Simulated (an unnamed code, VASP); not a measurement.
# TiS2: VASP beside the unnamed code, part 2 of 2

One calculation is typed for both programs; each brings its own data sets. How far apart do they land? Of the first pair: The structure shown is the start of the unnamed-code relaxation below; VASP solves that cell, so the two are compared at the walk's first step.

VASP 6.6.1 and the unnamed code.

So far: The starting structure; the unnamed code: relaxation, PBE with D3(BJ); VASP: single point, PBE with D3(BJ), start cell, pair 1.

### Step 3. VASP: single point, PBE with D3(BJ), start cell, pair 1 (continued)

Level of this step: PBE with D3(BJ), no spin polarisation; plane waves and PAW (Ti_sv, S) (VASP).

Numbers of over 12 decimals in the logs are rounded to 6 here.

From OUTCAR (step 3):

```text
ion  position               nearest neighbor table
   1  0.000  0.000  0.228-   3 2.42   3 2.42   3 2.42   4 2.43   4 2.43   4 2.43
   2  0.667  0.333  0.371-   5 2.42   5 2.42   5 2.42   6 2.43   6 2.43   6 2.43
   3  0.667  0.333  0.262-   1 2.42   1 2.42   1 2.42
   4  0.333  0.667  0.194-   1 2.43   1 2.43   1 2.43
   5  0.000  0.000  0.405-   2 2.42   2 2.42   2 2.42
   6  0.333  0.667  0.337-   2 2.43   2 2.43   2 2.43

  LATTYP: Found a hexagonal cell.
 ALAT       =     3.4257420000
 C/A-ratio  =    12.0302865773

 Subroutine GETGRP returns: Found  6 space group operations
 (whereof  6 operations were pure point group operations)

The static configuration has the point symmetry C_3v.

 Found     12 irreducible k-points:

   k-points           NKPTS =     12   k-points in BZ     NKDIM =     12   number of bands    NBANDS=     30

   dimension x,y,z NGX =    24 NGY =   24 NGZ =  270
   dimension x,y,z NGXF=    48 NGYF=   48 NGZF=  540

   ENCUT  =  400.0 eV  29.40 Ry    5.42 a.u.   5.59  5.59 67.21*2*pi/ulx,y,z

   NELECT =      48.0000    total number of electrons

 k-points in reciprocal lattice and weights: Automatic mesh
   0.00000000  0.00000000  0.00000000       0.012
   0.11111111  0.00000000  0.00000000       0.074
   0.22222222  0.00000000  0.00000000       0.074
   0.33333333  0.00000000  0.00000000       0.074
   0.44444444  0.00000000  0.00000000       0.074
   0.11111111  0.11111111  0.00000000       0.074
   0.22222222  0.11111111  0.00000000       0.148
   0.33333333  0.11111111  0.00000000       0.148
   0.44444444  0.11111111  0.00000000       0.074
   0.22222222  0.22222222  0.00000000       0.074
   0.33333333  0.22222222  0.00000000       0.148
   0.33333333  0.33333333  0.00000000       0.025

 dipolmoment           0.000000      0.000000     -0.001689 electrons x Angstroem

 average (electrostatic) potential at core
       1 -84.5585       2 -84.5722       3 -93.8527       4 -93.8125       5 -93.8349
       6 -93.8544

 E-fermi :  -2.7149

 k-point     1 :       0.0000    0.0000    0.0000
  band No.  band energies     occupation
    ...
     20      -3.5489      2.00000
     21      -2.7844      1.60158
     22      -2.7844      1.60158
     23      -2.7273      1.12358
     24      -2.7273      1.12358
     25      -2.3048      0.00055
     26      -2.3048      0.00055
     27      -2.2912      0.00042
     28      -2.2912      0.00042
     29      -1.6666      0.00000
    ...

 k-point     2 :       0.1111    0.0000    0.0000
  band No.  band energies     occupation
    ...
     20      -3.8305      2.00000
     21      -3.7523      2.00000
     22      -3.3651      2.00000
     23      -3.3414      1.99999
     24      -3.2851      1.99998
     25      -2.1214      0.00001
     26      -2.1044      0.00001
     27      -1.7812      0.00000
     28      -1.7561      0.00000
     29      -1.4401      0.00000
    ...

 k-point     3 :       0.2222    0.0000    0.0000
  band No.  band energies     occupation
    ...
     20      -5.2458      2.00000
     21      -3.9110      2.00000
     22      -3.8445      2.00000
     23      -3.8028      2.00000
     24      -3.4510      2.00000
     25      -2.2827      0.00035
     26      -2.2482      0.00018
     27      -1.3490      0.00000
     28      -1.3137      0.00000
     29      -1.1390      0.00000
    ...

 Edisp (eV)   -1.89529

  Total      -1.99325    -1.99325    -0.13077     0.00000     0.00000    -0.00000
  in kB      -7.62433    -7.62432    -0.50019     0.00000     0.00000    -0.00000
  external pressure =       -5.25 kB  Pullay stress =        0.00 kB

  energy-cutoff  :      400.00
  volume of cell :      418.86
      direct lattice vectors                 reciprocal lattice vectors
     3.425742000  0.000000000  0.000000000     0.291907563  0.168532944  0.000000000
    -1.712871000  2.966779000  0.000000000     0.000000000  0.337065889  0.000000000
     0.000000000  0.000000000 41.212658000     0.000000000  0.000000000  0.024264390

 POSITION                                       TOTAL-FORCE (eV/Angst)
 -----------------------------------------------------------------------------------
      0.00000      0.00000      9.40332        -0.000000      0.000000      0.055928
      1.71287      0.98893     15.30648         0.000000     -0.000000     -0.066198
      1.71287      0.98893     10.80316        -0.000000      0.000000      0.123652
     -0.00000      1.97785      8.00000        -0.000000     -0.000000     -0.087770
      0.00000      0.00000     16.70633        -0.000000      0.000000      0.097461
     -0.00000      1.97785     13.90316        -0.000000      0.000000     -0.123073
 -----------------------------------------------------------------------------------
    total drift:                                0.000000      0.000453      0.000543

  FREE ENERGIE OF THE ION-ELECTRON SYSTEM (eV)
  ---------------------------------------------------
  free  energy   TOTEN  =       -41.7711996177 eV

  energy  without entropy=      -41.7628159332  energy(sigma->0) =      -41.76700778

 vacuum level on the upper side and lower side of the slab         3.064         3.094

 total charge
# of ion       s       p       d       tot
------------------------------------------
    1        2.187   6.193   1.789  10.170
    2        2.188   6.193   1.789  10.170
    3        1.355   2.379   0.000   3.735
    4        1.354   2.380   0.000   3.734
    5        1.354   2.381   0.000   3.735
    6        1.355   2.379   0.000   3.734
--------------------------------------------------
tot          9.793  21.906   3.578  35.277

[... 3 further parts left out ...]
```

### Step 4. Comparison

Known differences besides the potentials themselves: the unnamed code cuts the interaction across the vacuum, VASP repeats the sheet with a dipole correction (LDIPOL); the cutoff is 420 eV in the unnamed code and 400 eV in VASP. Total energies have different zeros and are not compared.

Forces (eV/Å; atoms numbered as in POSCAR):

```csv
atom,"unnamed code x, y, z","VASP x, y, z"
Ti1,"0.000, 0.000, 0.055","0.000, 0.000, 0.056"
Ti2,"0.000, 0.000, -0.066","0.000, 0.000, -0.066"
S3,"0.000, 0.000, 0.107","0.000, 0.000, 0.124"
S4,"0.000, 0.000, -0.071","0.000, 0.000, -0.088"
S5,"0.000, 0.000, 0.080","0.000, 0.000, 0.097"
S6,"0.000, 0.000, -0.106","0.000, 0.000, -0.123"
```

The forces differ by 8.0 meV/Å r.m.s., which is 14.4 % of the r.m.s. force of 0.055 eV/Å (both taken over all components). Where the cell holds vacuum, a pressure given here is an average over it and none of the material.

### Step 5. The unnamed code: relaxation, PBE with D3(BJ)

This run makes the geometry at which the two programs are then compared.

The structure compared here is the end of the unnamed-code relaxation.

This is the run of step 2 again, met here at its other cell.

### Step 6. VASP: single point, PBE with D3(BJ), relaxed cell, pair 2

The same cell, functional, mesh and smearing now go to VASP, with its own data sets.

INCAR

```
SYSTEM = TiS2
PREC = Accurate
ENCUT = 400
EDIFF = 1E-06
NELM = 120
ISMEAR = -1
SIGMA = 0.05
LREAL = .FALSE.
ALGO = Normal
GGA = PE
IVDW = 12
NBANDS = 30
LASPH = .TRUE.
LORBIT = 11
LWAVE = .FALSE.
LCHARG = .FALSE.
ISIF = 2
LDIPOL = .TRUE.
IDIPOL = 3
DIPOL = 0.5 0.5 0.3
LVHAR = .TRUE.
GGA_COMPAT = .FALSE.
NELMDL = -8
KPAR = 2
```

POSCAR

```
TiS2
1.0
    3.3607067124      0.0000000028      0.0000000000
   -1.6803533587      2.9104573862      0.0000000000
    0.0000000000      0.0000000000     41.2126579198
Ti S
2 4
Direct
    0.0000000000      0.0000000000      0.2303724956
    0.6666666667      0.3333333333      0.3692210637
    0.6666666667      0.3333333333      0.2649985346
    0.3333333333      0.6666666667      0.1954170689
    0.0000000000      0.0000000000      0.4040786219
    0.3333333333      0.6666666667      0.3344484641
```

KPOINTS

```
Automatic mesh
0
Gamma
9 9 1
0 0 0
```

Potentials, in the order of the species: Ti_sv and S (PBE family, release 64).

Run with:

```
$ mpirun -np 2 vasp_std
```

The program printed:

```text
[... set-up lines as in an earlier step ...]
 entering main loop
       N       E                     dE             d eps       ncg     rms          rms(c)
DAV:   1     0.422693613138E+03    0.42269E+03   -0.19552E+04   896   0.108E+03
DAV:   2     0.173344183245E+02   -0.40536E+03   -0.39485E+03   958   0.319E+02
DAV:   3    -0.407209998483E+02   -0.58055E+02   -0.57154E+02  1080   0.116E+02
DAV:   4    -0.466689817527E+02   -0.59480E+01   -0.59313E+01  1090   0.337E+01
[...]
DAV:  32    -0.398211656557E+02   -0.22926E-05   -0.52027E-08   360   0.110E-03    0.118E-03
DAV:  33    -0.398211689424E+02   -0.32867E-05   -0.13601E-07   400   0.125E-03    0.526E-04
DAV:  34    -0.398211692779E+02   -0.33551E-06   -0.24022E-08   360   0.768E-04
   1 F= -.41823661E+02 E0= -.41817848E+02  d E =-.116261E-01
```

From OUTCAR (step 6):

```text
 Edisp (eV)   -2.00249

  Total      -0.15177    -0.15177    -0.11601     0.00000     0.00000    -0.00000
  in kB      -0.60320    -0.60320    -0.46109     0.00000     0.00000    -0.00000
  external pressure =       -0.56 kB  Pullay stress =        0.00 kB

 POSITION                                       TOTAL-FORCE (eV/Angst)
 -----------------------------------------------------------------------------------
      0.00000      0.00000      9.49426        -0.000000     -0.000000     -0.005299
      1.68035      0.97015     15.21658         0.000000      0.000000      0.002604
      1.68035      0.97015     10.92129        -0.000000     -0.000000      0.019338
     -0.00000      1.94030      8.05366        -0.000000     -0.000000     -0.013041
      0.00000      0.00000     16.65315        -0.000000     -0.000000      0.014548
     -0.00000      1.94030     13.78351        -0.000000     -0.000000     -0.018148
 -----------------------------------------------------------------------------------
    total drift:                               -0.000000     -0.000000      0.001338

  FREE ENERGIE OF THE ION-ELECTRON SYSTEM (eV)
  ---------------------------------------------------
  free  energy   TOTEN  =       -41.8236606479 eV

  energy  without entropy=      -41.8120345195  energy(sigma->0) =      -41.81784758

[... 1 part as in an earlier step ...]

[... 2 further parts left out ...]
[key lines of the parts left out:]
E-fermi :  -2.5834
```

### Step 7. Comparison

The largest component of a force difference here is 16 meV/Å. Where the cell holds vacuum, a pressure given here is an average over it and none of the material.

### Step 8. What came out

```json
{
 "r.m.s. force difference (single point, PBE with D3(BJ), start cell, pair 1)": "8.0 meV/Å",
 "r.m.s. force difference (single point, PBE with D3(BJ), relaxed cell, pair 2)": "7.1 meV/Å"
}
```

**Reading.** The r.m.s. force difference is 8.0 meV/Å (single point, PBE with D3(BJ), start cell, pair 1), within the 12 meV/Å picked in this series as the mark of a large difference. How closely two codes agree says nothing of how well the functional describes the real material.

[Lines on the potential files, build, host, timing and source positions are cut from VASP's logs without a mark.]

[Logs are printed without paths, hosts, clocks, repeated set-up lines and the standing remarks that a program may print on its own settings, such as how far it seeks lower states.]

[Hosts, paths, dates, database ids (printed as entryN), source tags and the programs' standing remarks are cut or masked in the printed files.]

[VASP runs that did not converge can be left out without a line of their own.]
